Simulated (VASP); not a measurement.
# CdF2 (Fm-3m) in VASP: phonons with PBE

Aim: the phonons of CdF2 with PBE.

Everything below comes from runs of VASP 6.6.1. Logs are shortened: lines on timing, memory, paths and dates and some standing lists are left out, and cuts for length are marked.

**1. The cell of the first run**

The structure is cubic, space group Fm-3m (No. 225). Conventional cell: a = 5.481 Å, b = 5.481 Å, c = 5.481 Å, α = 90.00°, β = 90.00°, γ = 90.00°. Cd (site symmetry m-3m) has 8 F at 2.37 Å as nearest neighbours. Around F (site symmetry -43m) lie 4 Cd at 2.37 Å.

**2. Phonons, PBE (phonons at DFT PBE, scalar-relativistic, plane waves, PAW)**

INCAR

```
SYSTEM = CdF2
PREC = Accurate
ENCUT = 520
EDIFF = 1E-8
ISMEAR = 0
SIGMA = 0.01
LREAL = .False.
LASPH = .True.
NELM = 60
ALGO = Normal
ISIF = 2
LWAVE = .False.
LCHARG = .False.
GGA = PE
NBANDS = 20
IBRION = 8
NSW = 1
LEPSILON = .True.
```

KPOINTS

```
Automatic mesh
0
Gamma
  8 8 8
  0 0 0
```

POSCAR

```
CdF2
1.0
    0.0000000000      2.7407497902      2.7407497902
    2.7407497902      0.0000000000      2.7407497902
    2.7407497902      2.7407497902      0.0000000000
Cd F
1 2
Direct
    0.0000000000      0.0000000000      0.0000000000
    0.2500000000      0.2500000000      0.2500000000
    0.7500000000      0.7500000000      0.7500000000
```

Potentials or basis: VASP PAW PBE potentials, release 64 (Cd, F).

Command:

```console
$ cat potpaw_PBE.64/Cd/POTCAR potpaw_PBE.64/F/POTCAR > POTCAR
$ mpirun -np 1 vasp_std > vasp.out
```

OUTCAR:

```text
SYSTEM = CdF2
   PREC = Accurate
   ENCUT = 520
   EDIFF = 1E-8
   ISMEAR = 0
   LREAL = .False.
   LASPH = .True.
   NELM = 60
   ISIF = 2
   GGA = PE
   IBRION = 8
   NSW = 1
   LEPSILON = .True.

 ion  position               nearest neighbor table
   1  0.000  0.000  0.000-   3 2.37   3 2.37   3 2.37   2 2.37   3 2.37   2 2.37   2 2.37   2 2.37

   2  0.250  0.250  0.250-   1 2.37   1 2.37   1 2.37   1 2.37
   3  0.750  0.750  0.750-   1 2.37   1 2.37   1 2.37   1 2.37

  LATTYP: Found a face centered cubic cell.
 ALAT       =     5.4814995804

  Lattice vectors:

 A1 = (   0.0000000000,   2.7407497902,   2.7407497902)
 A2 = (   2.7407497902,   0.0000000000,   2.7407497902)
 A3 = (   2.7407497902,   2.7407497902,   0.0000000000)

Analysis of symmetry for initial positions (statically):
=====================================================================
 Subroutine PRICEL returns:
 Original cell was already a primitive cell.

 Routine SETGRP: Setting up the symmetry group for a
 face centered cubic supercell.

 Subroutine GETGRP returns: Found 48 space group operations
 (whereof 48 operations were pure point group operations)
 out of a pool of 48 trial point group operations.

The static configuration has the point symmetry O_h .

Analysis of symmetry for dynamics (positions and initial velocities):
=====================================================================
 Subroutine PRICEL returns:
 Original cell was already a primitive cell.

 Routine SETGRP: Setting up the symmetry group for a
 face centered cubic supercell.

 Subroutine GETGRP returns: Found 48 space group operations
 (whereof 48 operations were pure point group operations)
 out of a pool of 48 trial point group operations.

The dynamic configuration has the point symmetry O_h .

 Subroutine INISYM returns: Found 48 space group operations
 (whereof 48 operations are pure point group operations),
 and found     1 'primitive' translations

----------------------------------------------------------------------------------------

                                     Primitive cell

  volume of cell :      41.1754

  direct lattice vectors                    reciprocal lattice vectors
     0.000000000  2.740749790  2.740749790    -0.182431830  0.182431830  0.182431830
     2.740749790  0.000000000  2.740749790     0.182431830 -0.182431830  0.182431830
     2.740749790  2.740749790  0.000000000     0.182431830  0.182431830 -0.182431830

  length of vectors
     3.876005524  3.876005524  3.876005524     0.315981199  0.315981199  0.315981199

  position of ions in fractional coordinates (direct lattice)
     0.000000000  0.000000000  0.000000000
     0.250000000  0.250000000  0.250000000
     0.750000000  0.750000000  0.750000000

  ion indices of the primitive-cell ions
   primitive index   ion index
                 1           1
                 2           2
                 3           3

----------------------------------------------------------------------------------------

 KPOINTS: Automatic mesh

Automatic generation of k-mesh.
 Grid dimensions read from file:
 generate k-points for:    8    8    8

 Generating k-lattice:

  Cartesian coordinates                     Fractional coordinates (reciprocal lattice)
    -0.022803979  0.022803979  0.022803979     0.125000000  0.000000000  0.000000000
     0.022803979 -0.022803979  0.022803979     0.000000000  0.125000000  0.000000000
     0.022803979  0.022803979 -0.022803979     0.000000000  0.000000000  0.125000000

  Length of vectors
     0.039497650  0.039497650  0.039497650

  Shift w.r.t. Gamma in fractional coordinates (k-lattice)
     0.000000000  0.000000000  0.000000000

 Subroutine IBZKPT returns following result:
 ===========================================

 Found     29 irreducible k-points:

 Following reciprocal coordinates:
[... 674 lines left out ...]
  ---------------------------------------------------
  free  energy   TOTEN  =       -10.9052710078 eV

  energy  without entropy=      -10.9052710078  energy(sigma->0) =      -10.90527101

 HEAD OF MICROSCOPIC STATIC DIELECTRIC TENSOR (INDEPENDENT PARTICLE, excluding Hartree and local field effects)
 ------------------------------------------------------
           2.874941    -0.000000     0.000000
          -0.000000     2.874941    -0.000000
          -0.000000     0.000000     2.874941
 ------------------------------------------------------

 Free energy of the ion-electron system (eV)
  ---------------------------------------------------
  ---------------------------------------------------
  free energy    TOTEN  =        -0.21992385 eV

  energy without entropy =       -0.21992385

------------------------ aborting loop because EDIFF is reached ----------------------------------------

--------------------------------------- Ionic step        2  -------------------------------------------

------------------------ aborting loop because EDIFF is reached ----------------------------------------

--------------------------------------- Ionic step        3  -------------------------------------------

------------------------ aborting loop because EDIFF is reached ----------------------------------------

 PIEZOELECTRIC TENSOR FIELD DIRECTION 3  (e Angst)
 -----------------------------------------------------------------------------
    -0.00008  0.00000 -0.00000           ( -0.00001  0.00000  0.00000)
     0.00000 -0.00008  0.00000           (  0.00000 -0.00001  0.00000)
     0.00000  0.00000 -0.00042           (  0.00000  0.00000 -0.00002)

 PIEZOELECTRIC TENSOR FIELD DIRECTION 3  (C/m^2)
 -----------------------------------------------------------------------------
    -0.00003  0.00000 -0.00000
     0.00000 -0.00003  0.00000
     0.00000  0.00000 -0.00016

--------------------------------------- Ionic step        4  -------------------------------------------

------------------------ aborting loop because EDIFF is reached ----------------------------------------

[... ionic steps 5 to 6 ...]

--------------------------------------- Ionic step        7  -------------------------------------------

 Free energy of the ion-electron system (eV)
  ---------------------------------------------------
  ---------------------------------------------------
  free energy    TOTEN  =        -0.53637935 eV

  energy without entropy =       -0.53637935

------------------------ aborting loop because EDIFF is reached ----------------------------------------

 INTERNAL STRAIN TENSOR  FOR ION    2  DIRECTION 1   (eV/Angst):
 -----------------------------------------------------------------------------
     0.00021  0.00000  0.00000
     0.00000  0.00065 -1.46749
     0.00000 -1.46749  0.00065

 MACROSCOPIC STATIC DIELECTRIC TENSOR (including local field effects in DFT)
 ------------------------------------------------------
           2.815990     0.000000     0.000000
           0.000000     2.815990    -0.000000
           0.000000     0.000000     2.815990
 ------------------------------------------------------

 PIEZOELECTRIC TENSOR (including local field effects)  for field in x, y, z        (e  Angst)
          XX          YY          ZZ          XY          YZ          ZX
  --------------------------------------------------------------------------------
  x     0.00000     0.00000     0.00000     0.00000     0.00000     0.00000
  y     0.00000     0.00000     0.00000     0.00000     0.00000     0.00000
  z     0.00000     0.00000     0.00000     0.00000     0.00000     0.00000

 PIEZOELECTRIC TENSOR (including local field effects)  for field in x, y, z        (C/m^2)
          XX          YY          ZZ          XY          YZ          ZX
  --------------------------------------------------------------------------------
  x     0.00000     0.00000     0.00000     0.00000     0.00000     0.00000
  y     0.00000     0.00000     0.00000     0.00000     0.00000     0.00000
  z     0.00000     0.00000     0.00000     0.00000     0.00000     0.00000

 BORN EFFECTIVE CHARGES (including local field effects) (in |e|, cummulative output)
 ---------------------------------------------------------------------------------
 ion    1
    1     2.45190     0.00000     0.00000
    2     0.00000     2.45190     0.00000
    3     0.00000     0.00000     2.45190
 ion    2
    1    -1.22595     0.00000     0.00000
    2     0.00000    -1.22595     0.00000
    3     0.00000     0.00000    -1.22595
 ion    3
    1    -1.22595     0.00000     0.00000
    2     0.00000    -1.22595     0.00000
    3     0.00000     0.00000    -1.22595

 INTERNAL STRAIN TENSOR FOR ION    3 for displacements in x,y,z  (eV/Angst):
          X           Y           Z          XY          YZ          ZX
  --------------------------------------------------------------------------------
  x     0.00000     0.00000     0.00000     0.00000     1.46749     0.00000
  y     0.00000     0.00000     0.00000     0.00000     0.00000     1.46749
  z     0.00000     0.00000     0.00000     1.46749     0.00000     0.00000

 SECOND DERIVATIVES (NOT SYMMETRIZED)
 ------------------------------------
               1X          1Y          1Z          2X          2Y          2Z          3X          3Y          3Z
  1X    -4.384229    0.000000    0.000000    2.192115    0.000000    0.000000    2.192115    0.000000    0.000000
  1Y     0.000000   -4.384229    0.000000    0.000000    2.192115    0.000000    0.000000    2.192115    0.000000
  1Z     0.000000    0.000000   -4.384229    0.000000    0.000000    2.192115    0.000000    0.000000    2.192115
  2X     2.184374    0.000000    0.000000   -4.029732    0.000000    0.000000    1.845358    0.000000    0.000000
  2Y     0.000000    2.184374    0.000000    0.000000   -4.029732    0.000000    0.000000    1.845358    0.000000
  2Z     0.000000    0.000000    2.184374    0.000000    0.000000   -4.029732    0.000000    0.000000    1.845358
  3X     2.184374    0.000000    0.000000    1.845358    0.000000    0.000000   -4.029732    0.000000    0.000000
  3Y     0.000000    2.184374    0.000000    0.000000    1.845358    0.000000    0.000000   -4.029732    0.000000
  3Z     0.000000    0.000000    2.184374    0.000000    0.000000    1.845358    0.000000    0.000000   -4.029732

 Eigenvectors and eigenvalues of the dynamical matrix
 ----------------------------------------------------

   1 f  =    8.693688 THz    54.624053 2PiTHz  289.990220 cm-1    35.954189 meV
             X         Y         Z           dx          dy          dz
      0.000000  0.000000  0.000000    -0.000000    0.000000    0.000000
      1.370375  1.370375  1.370375    -0.705672   -0.045024    0.000000
      4.111125  4.111125  4.111125     0.705672    0.045024    0.000000
[... 43 lines left out ...]
   9 f/i=    0.004718 THz     0.029647 2PiTHz    0.157391 cm-1     0.019514 meV
             X         Y         Z           dx          dy          dz
      0.000000  0.000000  0.000000     0.004505    0.124207   -0.855139
      1.370375  1.370375  1.370375     0.001855    0.051152   -0.352172
      4.111125  4.111125  4.111125     0.001855    0.051152   -0.352172

--------------------------------------------------------------------------------------------------------

 MACROSCOPIC STATIC DIELECTRIC TENSOR IONIC CONTRIBUTION
 ------------------------------------------------------
           6.033258     0.000000     0.000000
           0.000000     6.033258    -0.000000
           0.000000    -0.000000     6.033258
 ------------------------------------------------------

 ELASTIC MODULI CONTR FROM IONIC RELAXATION (kBar)
 Direction    XX          YY          ZZ          XY          YZ          ZX
 --------------------------------------------------------------------------------
 XX           0.0000      0.0000      0.0000      0.0000      0.0000      0.0000
 YY           0.0000      0.0000      0.0000      0.0000      0.0000      0.0000
 ZZ           0.0000      0.0000      0.0000      0.0000      0.0000      0.0000
 XY           0.0000      0.0000      0.0000    -28.5257     -0.0000     -0.0000
 YZ           0.0000      0.0000      0.0000     -0.0000    -28.5257     -0.0000
 ZX           0.0000      0.0000      0.0000     -0.0000     -0.0000    -28.5257
 --------------------------------------------------------------------------------

 PIEZOELECTRIC TENSOR IONIC CONTR  for field in x, y, z        (C/m^2)
          XX          YY          ZZ          XY          YZ          ZX
  --------------------------------------------------------------------------------
  x     0.00000     0.00000     0.00000     0.00000     0.00000     0.00000
  y     0.00000     0.00000     0.00000    -0.00000    -0.00000    -0.00000
  z     0.00000     0.00000     0.00000     0.00000    -0.00000     0.00000
```

Run time: 13 min. Hardware: 1 thread of AMD EPYC 7R43 (Zen 3), shared host; peak memory 0.33 GiB.

Results:

- Electronic dielectric tensor (diagonal): 2.82
- Born charges (mean of the diagonal): Cd +2.45; F -1.23 e
- Highest phonon frequency at Γ, LO-TO splitting left out: 290 cm⁻¹

Phonon frequencies in cm⁻¹ (negative: imaginary):
```tsv
q point	frequencies
(0.000, 0.000, 0.000)	0 0 0 205 205 205 290 290 290
```

Electronic dielectric tensor:
```
2.82 0.00 0.00
0.00 2.82 0.00
0.00 0.00 2.82
```

Born effective charge tensors (e):
atom 1, Cd
```
2.45 0.00 0.00
0.00 2.45 0.00
0.00 0.00 2.45
```
atom 2, F
```
-1.23  0.00  0.00
 0.00 -1.23  0.00
 0.00  0.00 -1.23
```
atom 3, F
```
-1.23  0.00  0.00
 0.00 -1.23  0.00
 0.00  0.00 -1.23
```
